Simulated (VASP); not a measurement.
# Which native defect does Sb2Pt (Geversite) form most easily?, part 2 of 2

Which native defect is cheapest in Sb2Pt (Geversite), and how does that change with the growth condition? The start is a cell from a database of measured crystal structures.

VASP 6.6.1, plane waves and PAW; the level of theory is named at each step.

So far, formation energy of the neutral defect (eV): step 7 (energies of this defect, 47 atoms, defect vacancy, element …) 3.32.

### 8. The defect cell, 47 atoms, defect Sb vacancy

This step: PBEsol; plane waves and PAW (Pt, Sb) (VASP 6.6.1).

System of this step: Sb31Pt16 (Geversite). The cell holds 47 atoms: 16 Pt and 31 Sb. Cell: a = 11.189 Å, b = 11.189 Å, c = 11.189 Å, α = 109.5°, β = 109.5°, γ = 109.5°. It derives from Sb2Pt (Geversite). Nearest the centre at fractional (0.500, 0.625, 0.250): Pt6 at 2.68 Å, Pt14 at 2.68 Å, Pt9 at 2.68 Å, Sb35 at 2.80 Å, Sb36 at 3.61 Å, Sb42 at 3.61 Å, Sb45 at 3.61 Å, Sb40 at 3.61 Å.

Input file INCAR:

```
SYSTEM = Sb31Pt16
PREC = Normal
ENCUT = 300
EDIFF = 1E-05
NELM = 120
ISMEAR = 1
SIGMA = 0.2
LREAL = Auto
ALGO = Fast
GGA = PS
NBANDS = 192
LASPH = .TRUE.
LORBIT = 11
LWAVE = .FALSE.
LCHARG = .TRUE.
KPAR = 4
NCORE = 2
IBRION = 2
NSW = 50
ISIF = 2
EDIFFG = -0.03
POTIM = 0.4
MAXMIX = 40
ISYM = 2
```

Input file POSCAR:

```
Sb31Pt16
1.0
   -6.4602121530      6.4602121530      6.4602121530
    6.4602121530     -6.4602121530      6.4602121530
    6.4602121530      6.4602121530     -6.4602121530
Pt Sb
16 31
Direct
    0.5000000000      0.2500000000      0.2500000000
    0.0000000000      0.7500000000      0.2500000000
    0.0000000000      0.2500000000      0.7500000000
    0.5000000000      0.7500000000      0.7500000000
    0.2500000000      0.2500000000      0.5000000000
    0.7500000000      0.7500000000      0.5000000000
    0.7500000000      0.2500000000      0.0000000000
    0.2500000000      0.7500000000      0.0000000000
    0.2500000000      0.5000000000      0.2500000000
    0.7500000000      0.0000000000      0.2500000000
    0.7500000000      0.5000000000      0.7500000000
    0.2500000000      0.0000000000      0.7500000000
    0.0000000000      0.0000000000      0.0000000000
    0.5000000000      0.5000000000      0.0000000000
    0.5000000000      0.0000000000      0.5000000000
    0.0000000000      0.5000000000      0.5000000000
    0.0000000000      0.1248077900      0.2500000000
    0.0000000000      0.6248077900      0.7500000000
    0.5000000000      0.1248077900      0.7500000000
    0.6248077900      0.2500000000      0.5000000000
    0.1248077900      0.7500000000      0.5000000000
    0.1248077900      0.2500000000      0.0000000000
    0.6248077900      0.7500000000      0.0000000000
    0.2500000000      0.5000000000      0.6248077900
    0.7500000000      0.0000000000      0.6248077900
    0.7500000000      0.5000000000      0.1248077900
    0.2500000000      0.0000000000      0.1248077900
    0.6251922100      0.6251922100      0.6251922100
    0.1251922100      0.1251922100      0.6251922100
    0.1251922100      0.6251922100      0.1251922100
    0.6251922100      0.1251922100      0.1251922100
    0.5000000000      0.3751922100      0.7500000000
    0.0000000000      0.8751922100      0.7500000000
    0.0000000000      0.3751922100      0.2500000000
    0.5000000000      0.8751922100      0.2500000000
    0.3751922100      0.7500000000      0.5000000000
    0.8751922100      0.2500000000      0.5000000000
    0.8751922100      0.7500000000      0.0000000000
    0.3751922100      0.2500000000      0.0000000000
    0.7500000000      0.5000000000      0.3751922100
    0.2500000000      0.0000000000      0.3751922100
    0.2500000000      0.5000000000      0.8751922100
    0.7500000000      0.0000000000      0.8751922100
    0.3748077900      0.3748077900      0.3748077900
    0.8748077900      0.8748077900      0.3748077900
    0.8748077900      0.3748077900      0.8748077900
    0.3748077900      0.8748077900      0.8748077900
```

Input file KPOINTS:

```
Automatic mesh
0
Gamma
3 3 3
0 0 0
```

Potentials, in the order of the species: Pt and Sb (PBE family, release 64).

Started as:

```console
$ mpirun -np 8 vasp_std
```

It took 9.3 min on 8 MPI ranks of AMD EPYC 9R45, shared host; peak memory 3.2 GiB; 74 min of CPU time.

This run has no spin polarisation. Its electron count is odd, so without a moment it is a metal by construction. The run keeps the 3 symmetry operations of its start, so it cannot find a distortion of lower symmetry.

Relaxation path:

```tsv
step	energy less that of the first step (eV)	largest force (eV/Å)
1	0.0000	0.6499
2	-0.1076	0.5972
3	-0.1599	0.5232
4	-0.1607	0.5099
5	-0.2044	0.4984
6	-0.2619	0.3865
7	-0.2978	0.3440
8	-0.3116	0.2929
9	-0.3117	0.2323
10	-0.3284	0.0979
11	-0.3297	0.0928
12	-0.3296	0.1012
13	-0.3410	0.0631
14	-0.3428	0.0682
15	-0.3477	0.0599
16	-0.3480	0.0518
17	-0.3504	0.0291
```

The atoms that moved most (Å):

```tsv
atom	dx	dy	dz	length
Sb35	-0.268	0.268	-0.268	0.464
Pt14	-0.061	-0.041	0.054	0.091
Pt6	0.054	0.061	0.041	0.091
Pt9	0.041	-0.054	-0.061	0.091
Sb44	0.019	-0.050	0.061	0.081
Sb39	0.061	-0.019	0.050	0.081
Sb40	0.050	-0.061	0.019	0.081
Sb32	-0.052	-0.021	0.040	0.069
```

Numbers from this step:

```
electronic cycles       : 141
electrons               : 315
free energy (TOTEN)     : -274.0655 eV
energy at zero smearing : -274.0716 eV
Fermi energy            : 8.719 eV
```

Valence density in the bc plane at fractional x = 0.500, through the centre, with atoms of Pt and Sb within 0.45 Å of it. It is the smooth field of the valence electrons, not physical close to the nuclei.

Ten steps, logarithmic in the rise over the least value, from '0' (-0.2 e/Å³) to '9' (3.3 e/Å³), each cell a mean:
```
6554444445556899986555555445556
5544444444456788865555555555555
4444555444456676655555555555555
4455555555556665544555667665554
4555556555655665444556888865544
5553056666522565444568999875444
5653456666524555444568999765444
5666655556555554445567887655445
5666555555555544455556666555555
7766544444444445555555555555556
8876554444444455555555555555678
9986555544444556655544555556789
9876555554445566555444445556799
8765555555555555544444444456788
6555555555555555444444444555666
5444556677665544444444445566655
4444567898765444444444456555655
4444578999865444444444565305554
4445679998754444444444565345554
4455678876554444444444566555544
4555566665555444444444555555444
5555555555555556665544444444445
5655544555555678887554444444455
6655444555556789987655554444556
```
Columns run along b (11.2 Å), rows up along c (11.2 Å). Atoms in or near the plane, at fractional coordinates: Pt at (0.25, 0.25), Pt at (0.75, 0.75), Pt at (0.50, 0.99), Pt at (0.00, 0.50), Sb at (0.12, 0.75), Sb at (0.37, 0.74), Sb at (0.83, 0.25).

The run ended after 17 ionic steps, 0.350 eV below its first step, once the forces on the free atoms met EDIFFG = -0.03.

The 4 first neighbours (Pt and Sb) lie 2.71 Å from the site on average (2.68 to 2.80) in the perfect crystal and 2.66 Å on average after the relaxation (-2.0 %, spread from 2.34 to 2.76 Å).

### 9. This defect's formation energies, 47 atoms, defect vacancy, element Sb

This step: point defect, PBEsol; plane waves and PAW (VASP 6.6.1).

No new run; the numbers come from the runs before.

Numbers from this step:

```yaml
formation_energy_of_the_neutral_defect: 3.070 eV
```

Formation energy:

```tsv
formation energy (eV)	largest move (Å)
3.07	0.4639
```

E_f is E(defect cell) less E(perfect cell), corrected for the atoms exchanged with their references.

References, in eV an atom: Pt -6.972 (crystal Fm-3m) and Sb -4.560 (crystal R-3m). They were run at the supercell's cutoff and functional, without U, and count both elements from their own phases.

The formation energy is 3.070 eV, and the largest move of an atom 0.46 Å.

### 10. Relaxing the defect, 48 atoms, defect Pt on the Sb site

This step: PBEsol; plane waves and PAW (Pt, Sb) (VASP 6.6.1).

System of this step: Sb31Pt17 (Geversite). The cell holds 48 atoms: 17 Pt and 31 Sb. Its edges and angles: a = 11.189 Å, b = 11.189 Å, c = 11.189 Å, α = 109.5°, β = 109.5°, γ = 109.5°. It derives from Sb2Pt (Geversite). Nearest the centre at fractional (0.500, 0.625, 0.250): Pt17 at 0.00 Å, Pt6 at 2.68 Å, Pt14 at 2.68 Å, Pt9 at 2.68 Å, Sb36 at 2.80 Å, Sb37 at 3.61 Å, Sb43 at 3.61 Å, Sb46 at 3.61 Å.

INCAR, as its differences from that of step 8:

```diff
@@ -1,2 +1,2 @@
-SYSTEM = Sb31Pt16
+SYSTEM = Sb31Pt17
 PREC = Normal
@@ -10,3 +10,3 @@
 GGA = PS
-NBANDS = 192
+NBANDS = 200
 LASPH = .TRUE.
```

POSCAR, as its differences from that of step 8:

```diff
@@ -1,2 +1,2 @@
-Sb31Pt16
+Sb31Pt17
 1.0
@@ -6,3 +6,3 @@
 Pt Sb
-16 31
+17 31
 Direct
@@ -24,2 +24,3 @@
     0.0000000000      0.5000000000      0.5000000000
+    0.5000000000      0.6248077900      0.2500000000
     0.0000000000      0.1248077900      0.2500000000
```

KPOINTS is that of step 8.

Started as:

```console
$ mpirun -np 8 vasp_std
```

Run time: 7.4 min. Hardware: 8 MPI ranks; peak memory 3.1 GiB; 59 min of CPU time.

The steps of the relaxation:

```tsv
step	energy less that of the first step (eV)	largest force (eV/Å)
1	0.0000	1.5625
2	-0.1386	1.1774
3	-0.2238	0.3189
4	-0.2271	0.2664
5	-0.2461	0.2059
6	-0.2528	0.3301
7	-0.2646	0.2633
8	-0.2716	0.1428
9	-0.2786	0.1163
10	-0.2786	0.1142
11	-0.2815	0.0497
12	-0.2816	0.0649
13	-0.2829	0.0454
14	-0.2831	0.0415
15	-0.2839	0.0242
```

The atoms that moved most (Å):

```tsv
atom	dx	dy	dz	length
Sb36	-0.148	0.148	-0.148	0.256
Sb45	0.001	-0.028	0.042	0.050
Sb40	0.042	-0.001	0.028	0.050
Sb41	0.028	-0.042	0.001	0.050
Sb37	-0.037	0.016	0.027	0.048
Sb46	-0.016	-0.027	-0.037	0.048
Sb43	0.027	0.037	-0.016	0.048
Pt9	0.012	-0.038	-0.002	0.040
```

The run ended after 15 ionic steps, 0.284 eV below its first step, once the forces on the free atoms met EDIFFG = -0.03.

The 4 first neighbours (Pt and Sb) lie 2.71 Å from the site on average (2.68 to 2.80) in the perfect crystal and 2.66 Å on average from the atom on it after the relaxation (-1.7 %, spread from 2.58 to 2.69 Å).

### 11. Energies of this defect, 48 atoms, defect substitution, element Sb

This step: point defect, PBEsol; plane waves and PAW (VASP 6.6.1).

This step runs nothing: it gathers the runs above.

E_f is E(defect cell) less E(perfect cell), corrected for the atoms exchanged with their references.

References, in eV an atom: Pt -6.972 (crystal Fm-3m) and Sb -4.560 (crystal R-3m). They were run at the supercell's cutoff and functional, without U, and count both elements from their own phases.

The formation energy is 1.926 eV, and the largest move of an atom 0.26 Å.

### 12. The defect cell, 48 atoms, defect Sb on the Pt site

This step: PBEsol; plane waves and PAW (Sb, Pt) (VASP 6.6.1).

System of this step: Sb11Pt5 (Geversite). The cell holds 48 atoms: 33 Sb and 15 Pt. Cell: a = 11.189 Å, b = 11.189 Å, c = 11.189 Å, α = 109.5°, β = 109.5°, γ = 109.5°. It derives from Sb2Pt (Geversite). Nearest the centre at fractional (0.500, 0.250, 0.250): Sb1 at 0.00 Å, Sb6 at 2.68 Å, Sb13 at 2.68 Å, Sb30 at 2.68 Å, Sb26 at 2.68 Å, Sb25 at 2.68 Å, Sb17 at 2.68 Å, Sb2 at 4.19 Å.

INCAR, as its differences from that of step 10:

```diff
@@ -1,2 +1,2 @@
-SYSTEM = Sb31Pt17
+SYSTEM = Sb11Pt5
 PREC = Normal
@@ -10,3 +10,3 @@
 GGA = PS
-NBANDS = 200
+NBANDS = 192
 LASPH = .TRUE.
```

POSCAR, as its differences from that of step 10:

```diff
@@ -1,2 +1,2 @@
-Sb31Pt17
+Sb11Pt5
 1.0
@@ -5,21 +5,6 @@
     6.4602121530      6.4602121530     -6.4602121530
-Pt Sb
-17 31
+Sb Pt
+33 15
 Direct
     0.5000000000      0.2500000000      0.2500000000
-    0.0000000000      0.7500000000      0.2500000000
-    0.0000000000      0.2500000000      0.7500000000
-    0.5000000000      0.7500000000      0.7500000000
-    0.2500000000      0.2500000000      0.5000000000
-    0.7500000000      0.7500000000      0.5000000000
-    0.7500000000      0.2500000000      0.0000000000
-    0.2500000000      0.7500000000      0.0000000000
-    0.2500000000      0.5000000000      0.2500000000
-    0.7500000000      0.0000000000      0.2500000000
-    0.7500000000      0.5000000000      0.7500000000
-    0.2500000000      0.0000000000      0.7500000000
-    0.0000000000      0.0000000000      0.0000000000
-    0.5000000000      0.5000000000      0.0000000000
-    0.5000000000      0.0000000000      0.5000000000
-    0.0000000000      0.5000000000      0.5000000000
     0.5000000000      0.6248077900      0.2500000000
@@ -56 +41,16 @@
     0.3748077900      0.8748077900      0.8748077900
+    0.0000000000      0.7500000000      0.2500000000
+    0.0000000000      0.2500000000      0.7500000000
+    0.5000000000      0.7500000000      0.7500000000
+    0.2500000000      0.2500000000      0.5000000000
+    0.7500000000      0.7500000000      0.5000000000
+    0.7500000000      0.2500000000      0.0000000000
+    0.2500000000      0.7500000000      0.0000000000
+    0.2500000000      0.5000000000      0.2500000000
+    0.7500000000      0.0000000000      0.2500000000
+    0.7500000000      0.5000000000      0.7500000000
+    0.2500000000      0.0000000000      0.7500000000
+    0.0000000000      0.0000000000      0.0000000000
+    0.5000000000      0.5000000000      0.0000000000
+    0.5000000000      0.0000000000      0.5000000000
+    0.0000000000      0.5000000000      0.5000000000
```

KPOINTS is that of step 10.

The projector-augmented-wave data sets are Sb and Pt (PBE family, release 64).

Started as:

```console
$ mpirun -np 8 vasp_std
```

The job ended after 7 min (8 MPI ranks; peak memory 3.1 GiB; 55 min of CPU time).

Relaxation path:

```tsv
step	energy less that of the first step (eV)	largest force (eV/Å)
1	0.0000	2.7559
2	-1.2337	1.1064
3	-1.5015	0.5678
4	-1.6004	0.1642
5	-1.6133	0.1795
6	-1.6137	0.1710
7	-1.6262	0.0978
8	-1.6283	0.0534
9	-1.6284	0.0551
10	-1.6308	0.0473
11	-1.6314	0.0489
12	-1.6328	0.0350
13	-1.6329	0.0449
14	-1.6341	0.0178
```

The atoms that moved most (Å):

```tsv
atom	dx	dy	dz	length
Sb25	-0.085	-0.178	0.070	0.210
Sb6	0.085	0.178	-0.070	0.210
Sb17	-0.178	0.070	0.085	0.210
Sb30	0.178	-0.070	-0.085	0.210
Sb13	-0.070	-0.085	-0.178	0.210
Sb26	0.070	0.085	0.178	0.210
Pt39	-0.034	-0.015	0.040	0.054
Pt37	0.034	0.015	-0.040	0.054
```

The run ended after 14 ionic steps, 1.634 eV below its first step, once the forces on the free atoms met EDIFFG = -0.03.

The 6 first neighbours (Sb) lie 2.68 Å from the site in the perfect crystal and 2.89 Å on average from the atom on it after the relaxation (+7.8 %).

### 13. This defect's formation energies, 48 atoms, defect substitution, element Pt

This step: point defect, PBEsol; plane waves and PAW (VASP 6.6.1).

This step runs nothing: it gathers the runs above.

The formation energy is the energy of the relaxed defect cell less that of the perfect cell, with each removed atom booked to its reference and each added atom taken from it.

References, in eV an atom: Pt -6.972 (crystal Fm-3m) and Sb -4.560 (crystal R-3m). They were run at the supercell's cutoff and functional, without U, and count both elements from their own phases.

The formation energy is 2.734 eV, and the largest move of an atom 0.21 Å.

### 14. All defects in both limits

This step: native point defects, PBEsol; plane waves and PAW (VASP 6.6.1).

Derived from the runs above.

Neutral cells; the limits come from the host's formation enthalpy alone. Formation energies:

```tsv
defect	charge	formation energy, Pt-rich (eV)	formation energy, Sb-rich (eV)
Pt vacancy	0	3.319	1.805
Sb vacancy	0	2.313	3.07
Pt on the Sb site	0	1.169	3.44
Sb on the Pt site	0	3.491	1.22
```

### 15. What came out

| Quantity | Value |
| --- | --- |
| host formation enthalpy | -0.505 eV/atom |

What this shows: In the Pt-rich limit the cheapest defect is the Pt on the Sb site, at 1.17 eV. In the Sb-rich limit the cheapest defect is the Sb on the Pt site, at 1.22 eV. The supercell of 48 atoms is small. Potential shifts are not applied, only the charges listed were run, and a negative energy means that the Fermi level can't reach that place or the limit lies outside the host's range, or that the host's structure gives way. Each defect was run on one site, no other kinds were tried, and all belong to one structure, the phase of space group Pa-3. The limits are set by the pure elements; where other compounds of the two lie between, the true range is narrower and the order of defects can differ.

[Lines on the potential files, build, host, timing and source positions are cut from VASP's logs without a mark.]

[Logs are printed without paths, hosts, clocks, repeated set-up lines and the standing remarks that a program may print on its own settings, such as how far it seeks lower states.]

[Hosts, paths, dates, database ids (printed as entryN), source tags and the programs' standing remarks are cut or masked in the printed files.]

[In band tables of VASP the shares of atoms and orbitals are scaled to a sum of 1 inside the atoms' spheres.]

[Runs that stopped without an error message from VASP are left out.]
